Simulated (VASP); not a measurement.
# IrRu (R-3m) in VASP: single point with PBEsol

Aim: the single point of IrRu with PBEsol.

All numbers are computed with VASP 6.6.1; they aren't measurements. Logs are shortened: lines on timing, memory, paths and dates and some standing lists are left out, and cuts for length are marked.

### Step 1. Starting point

It takes space group R-3m (No. 166, trigonal). Conventional cell: a = 2.685 Å, b = 2.685 Å, c = 13.155 Å, α = 90.00°, β = 90.00°, γ = 120.00°. Ir (site symmetry -3m) has 6 Ir at 2.68 Å and 6 Ru at 2.69 Å as nearest neighbours. Ru (site symmetry -3m) is surrounded by 6 Ru at 2.68 Å and 6 Ir at 2.69 Å.

The cell comes from a database or a generator and needn't be the stable form of this composition.

### Step 2. Single point, PBEsol

Contents of INCAR:

```
SYSTEM = IrRu
PREC = Accurate ; ENCUT = 520
EDIFF = 1E-6 ; ISMEAR = 0
SIGMA = 0.05 ; LREAL = .FALSE.
LASPH = .TRUE. ; NELM = 80
ALGO = Fast ; ISIF = 2
LWAVE = .FALSE. ; LCHARG = .TRUE.
GGA = PS ; LELF = .TRUE.
LVHAR = .TRUE. ; NBANDS = 18
```

Contents of KPOINTS:

```
Automatic mesh
0
G
  14 14 14
  0 0 0
```

Contents of POSCAR:

```
IrRu
1.0
    1.3424761999      0.7750789954      4.3848697723
   -1.3424761999      0.7750789954      4.3848697723
    0.0000000000     -1.5501579908      4.3848697723
Ir Ru
1 1
Direct
    0.0000000000      0.0000000000      0.0000000000
    0.5000000000      0.5000000000      0.5000000000
```

Potentials or basis: VASP PAW PBE potentials, release 64 (Ir, Ru_pv).

On the command line:

```bash
> cat potpaw_PBE.64/Ir/POTCAR potpaw_PBE.64/Ru_pv/POTCAR > POTCAR
> mpirun -np 1 vasp_std > vasp.out
```

OUTCAR:

```text
SYSTEM = IrRu
   PREC = Accurate
   ENCUT = 520
   EDIFF = 1E-6
   ISMEAR = 0
   LREAL = .FALSE.
   LASPH = .TRUE.
   NELM = 80
   ISIF = 2
   GGA = PS

 ion  position               nearest neighbor table
   1  0.000  0.000  0.000-   2 2.69   2 2.69   2 2.69   2 2.69   2 2.69   2 2.69
   2  0.500  0.500  0.500-   1 2.69   1 2.69   1 2.69   1 2.69   1 2.69   1 2.69

  LATTYP: Found a trigonal (rhomboedric) cell.
 ALAT       =     4.6508141993
 COS(alpha) =     0.8333577172

  Lattice vectors:

 A1 = (   1.3424761999,   0.7750789954,   4.3848697723)
 A2 = (  -1.3424761999,   0.7750789954,   4.3848697723)
 A3 = (   0.0000000000,  -1.5501579908,   4.3848697723)

Analysis of symmetry for initial positions (statically):
=====================================================================
 Subroutine PRICEL returns:
 Original cell was already a primitive cell.

 Routine SETGRP: Setting up the symmetry group for a
 trigonal (rhombohedral) supercell.

 Subroutine GETGRP returns: Found 12 space group operations
 (whereof 12 operations were pure point group operations)
 out of a pool of 12 trial point group operations.

The static configuration has the point symmetry D_3d.

Analysis of symmetry for dynamics (positions and initial velocities):
=====================================================================
 Subroutine PRICEL returns:
 Original cell was already a primitive cell.

 Routine SETGRP: Setting up the symmetry group for a
 trigonal (rhombohedral) supercell.

 Subroutine GETGRP returns: Found 12 space group operations
 (whereof 12 operations were pure point group operations)
 out of a pool of 12 trial point group operations.

The dynamic configuration has the point symmetry D_3d.

 Subroutine INISYM returns: Found 12 space group operations
 (whereof 12 operations are pure point group operations),
 and found     1 'primitive' translations

----------------------------------------------------------------------------------------

                                     Primitive cell

  volume of cell :      27.3754

  direct lattice vectors                    reciprocal lattice vectors
     1.342476200  0.775078995  4.384869772     0.372446081  0.215031845  0.076018981
    -1.342476200  0.775078995  4.384869772    -0.372446081  0.215031845  0.076018981
     0.000000000 -1.550157991  4.384869772     0.000000000 -0.430063691  0.076018981

  length of vectors
     4.650814199  4.650814199  4.650814199     0.436730653  0.436730653  0.436730653

  position of ions in fractional coordinates (direct lattice)
     0.000000000  0.000000000  0.000000000
     0.500000000  0.500000000  0.500000000

  ion indices of the primitive-cell ions
   primitive index   ion index
                 1           1
                 2           2

----------------------------------------------------------------------------------------

 KPOINTS: Automatic mesh

Automatic generation of k-mesh.
 Grid dimensions read from file:
 generate k-points for:   14   14   14

 Generating k-lattice:

  Cartesian coordinates                     Fractional coordinates (reciprocal lattice)
     0.026603292  0.015359418  0.005429927     0.071428571  0.000000000  0.000000000
    -0.026603292  0.015359418  0.005429927     0.000000000  0.071428571  0.000000000
     0.000000000 -0.030718835  0.005429927     0.000000000  0.000000000  0.071428571

  Length of vectors
     0.031195047  0.031195047  0.031195047

  Shift w.r.t. Gamma in fractional coordinates (k-lattice)
     0.000000000  0.000000000  0.000000000

 Subroutine IBZKPT returns following result:
 ===========================================

 Found    288 irreducible k-points:

 Following reciprocal coordinates:
            Coordinates               Weight
  0.000000  0.000000  0.000000      1.000000
  0.071429 -0.000000  0.000000      6.000000
  0.142857  0.000000  0.000000      6.000000
  0.214286  0.000000  0.000000      6.000000
  0.285714 -0.000000  0.000000      6.000000
  0.357143  0.000000  0.000000      6.000000
[... 16 lines left out ...]
  0.214286  0.142857  0.000000     12.000000
  0.285714  0.142857  0.000000     12.000000
 [... further k-points ...]
   k-points           NKPTS =    288   k-points in BZ     NKDIM =    288   number of bands    NBANDS=     18
   number of dos      NEDOS =    301   number of ions     NIONS =      2
   total plane-waves  NPLWV =  46656
   dimension x,y,z NGX =    36 NGY =   36 NGZ =   36
   dimension x,y,z NGXF=    72 NGYF=   72 NGZF=   72
   ions per type =               1   1
   NGX,Y,Z   is equivalent  to a cutoff of  12.87, 12.87, 12.87 a.u.
   NGXF,Y,Z  is equivalent  to a cutoff of  25.74, 25.74, 25.74 a.u.
 SYSTEM =  IrRu
   PREC   = accura    normal or accurate (medium, high low for compatibility)
   ISTART =      0    job   : 0-new  1-cont  2-samecut
   ICHARG =      2    charge: 1-file 2-atom 10-const
   ISPIN  =      1    spin polarized calculation?
   LNONCOLLINEAR =      F non collinear calculations
   LSORBIT =      F    spin-orbit coupling
   LASPH  =      T    aspherical Exc in radial PAW
   ENCUT  =  520.0 eV  38.22 Ry    6.18 a.u.   8.65  8.65  8.65*2*pi/ulx,y,z
   NELM   =     80;   NELMIN=  2; NELMDL= -5     # of ELM steps
   EDIFF  = 0.1E-05   stopping-criterion for ELM
   LREAL  =      F    real-space projection
   EDIFFG = 0.1E-04   stopping-criterion for IOM
   NSW    =      0    number of steps for IOM
   IBRION =     -1    ionic relax: 0-MD 1-quasi-New 2-CG
   NFREE  =      0    steps in history (QN), initial steepest desc. (CG)
   ISIF   =      2    stress and relaxation
   ISYM   =      2    0-nonsym 1-usesym 2-fastsym
   POTIM  = 0.5000    time-step for ionic-motion
   TEBEG  =    0.0;   TEEND  =   0.0 temperature during run
   PSTRESS=    0.0 pullay stress
   NELECT =      23.0000    total number of electrons
   NUPDOWN=      -1.0000    fix difference up-down
   EMIN   =  10.00;   EMAX   =-10.00  energy-range for DOS
   EFERMI =   0.00;   METHOD = LEGACY
   ISMEAR =     0;   SIGMA  =   0.05  broadening in eV -4-tet -1-fermi 0-gaus
   EFERMI_NEDOS =   21; number of points for ismear=-14 and -15
   IALGO  =     68    algorithm
   IMIX   =      4    mixing-type and parameters
     AMIX     =   0.40;   BMIX     =  1.00
     AMIX_MAG =   1.60;   BMIX_MAG =  1.00
  volume/ion in A,a.u.               =      13.69        92.37
  Fermi-wavevector in a.u.,A,eV,Ry     =   1.544770  2.919193 32.467795  2.386316
  Thomas-Fermi vector in A             =   2.650244
   LORBIT       =      0    0 simple, 1 ext, 2 COOP (PROOUT), +10 PAW based schemes
   GGA     = PS    functional components
   LHFCALC =     F    Hartree Fock is set to
   AEXX    =    0.0000 exact exchange contribution
   IVDW    =     0    specifies the selected vdW correction
   LEPSILON=     F    determine dielectric tensor
   LRPA    =     F    only Hartree local field effects (RPA)
 non-spin polarized calculation
 RMM-DIIS sequential band-by-band and
 Gauss-broadening in eV      SIGMA  =   0.05
  energy-cutoff  :      520.00
  volume of cell :       27.38
 maximum number of plane-waves:       753
   NGX = 17   NGY = 17   NGZ = 17

 number of electron      23.0000001 magnetization

 Free energy of the ion-electron system (eV)
  ---------------------------------------------------
  ext. energy  EPLUGINS =         0.00000000
  ---------------------------------------------------
  free energy    TOTEN  =       -20.01334953 eV

  energy without entropy =      -20.01159144  energy(sigma->0) =      -20.01247049

 E-fermi :  11.6242     XC(G=0): -14.2667

 val. band max:       11.6109255059   @ k =   0.4286   0.4286   0.3571
 cond. band min:      11.6286970075   @ k =  -0.3571   0.4286   0.2857
 fundamental gap:      0.0177715016
 Fermi energy:        11.6241664855

 k-point     1 :       0.0000    0.0000    0.0000
  band No.  band energies     occupation
      1     -31.4972      2.00000
      2     -30.9674      2.00000
      3     -30.9674      2.00000
      4       1.5300      2.00000
      5       4.5878      2.00000
      6       7.8208      2.00000
[... 10 lines left out ...]
     17      25.6731      0.00000
     18      26.0581      0.00000

 k-point     2 :       0.0714   -0.0000    0.0000
  band No.  band energies     occupation
      1     -31.4921      2.00000
      2     -31.0087      2.00000
      3     -30.9770      2.00000
      4       1.7455      2.00000
      5       4.7593      2.00000
      6       7.6701      2.00000
[... 10 lines left out ...]
     17      25.8235      0.00000
     18      26.3573      0.00000

 k-point     3 :       0.1429    0.0000    0.0000
  band No.  band energies     occupation
      1     -31.4780      2.00000
      2     -31.1234      2.00000
      3     -31.0039      2.00000
      4       2.3595      2.00000
      5       5.2302      2.00000
      6       7.2927      2.00000
[... 10 lines left out ...]
     17      21.9296      0.00000
     18      27.1212      0.00000

 k-point     4 :       0.2143    0.0000    0.0000
  band No.  band energies     occupation
      1     -31.4574      2.00000
      2     -31.2867      2.00000
      3     -31.0425      2.00000
      4       3.2582      2.00000
      5       5.8070      2.00000
      6       6.9444      2.00000
[... 375 lines left out ...]
      4       2.4053      2.00000
      5       5.2060      2.00000
      6       7.3142      2.00000
[... 10 lines left out ...]
     17      21.9306      0.00000
     18      27.2245      0.00000

 k-point    23 :       0.2143    0.1429    0.0000
  band No.  band energies     occupation
      1     -31.4657      2.00000
      2     -31.2197      2.00000
      3     -31.0334      2.00000
      4       2.9809      2.00000
      5       5.5721      2.00000
      6       7.0160      2.00000
[... 10 lines left out ...]
     17      21.9306      0.00000
     18      27.8663      0.00000

 k-point    24 :       0.2857    0.1429    0.0000
  band No.  band energies     occupation
      1     -31.4468      2.00000
      2     -31.3488      2.00000
      3     -31.0850      2.00000
      4       3.8406      2.00000
      5       6.1370      2.00000
      6       6.6175      2.00000
[... 10 lines left out ...]
     17      21.9365      0.00000
     18      26.8909      0.00000

 [... further k-points ...]
[... 5 lines left out ...]
  --------------------------------------------------------------------------------------
  -------------------------------------------------------------------------------------
  Total        0.0772941      0.0772941      0.0673096      0.0000000      0.0000000      0.0000000
  in kB        4.5237298      4.5237298      3.9393717      0.0000000      0.0000000      0.0000000
  external PRESSURE =       4.3289438 kB  Pullay stress =       0.0000000 kB

 VOLUME and BASIS-vectors are now :
 -----------------------------------------------------------------------------
  energy-cutoff  :      520.00
  volume of cell :       27.38
      direct lattice vectors                 reciprocal lattice vectors
     1.342476200  0.775078995  4.384869772     0.372446081  0.215031845  0.076018981
    -1.342476200  0.775078995  4.384869772    -0.372446081  0.215031845  0.076018981
     0.000000000 -1.550157991  4.384869772     0.000000000 -0.430063691  0.076018981

 POSITION                                       TOTAL-FORCE (eV/Angst)
 -----------------------------------------------------------------------------------
      0.00000      0.00000      0.00000        -0.000000     -0.000000      0.000000
      0.00000      0.00000      6.57730         0.000000      0.000000     -0.000000
 -----------------------------------------------------------------------------------
    total drift:                                0.000000     -0.000000      0.000000

  FREE ENERGIE OF THE ION-ELECTRON SYSTEM (eV)
  ---------------------------------------------------
  free  energy   TOTEN  =       -20.0133495283 eV

  energy  without entropy=      -20.0115914428  energy(sigma->0) =      -20.01247049
```

Wall time 6.2 min (1 thread of AMD EPYC 7R13 (Zen 3), shared host); peak memory 0.3 GiB.

What came out:

```yaml
Free_energy: -20.0133 eV
Pressure: 0.4 GPa
Band_gap_on_the_k_mesh: none (metal or under the smearing width)
```

Caveat: the PAW data sets were made with another functional, which shifts forces and pressure a little. The run has no spin-orbit coupling, so splittings on Ir are missing.
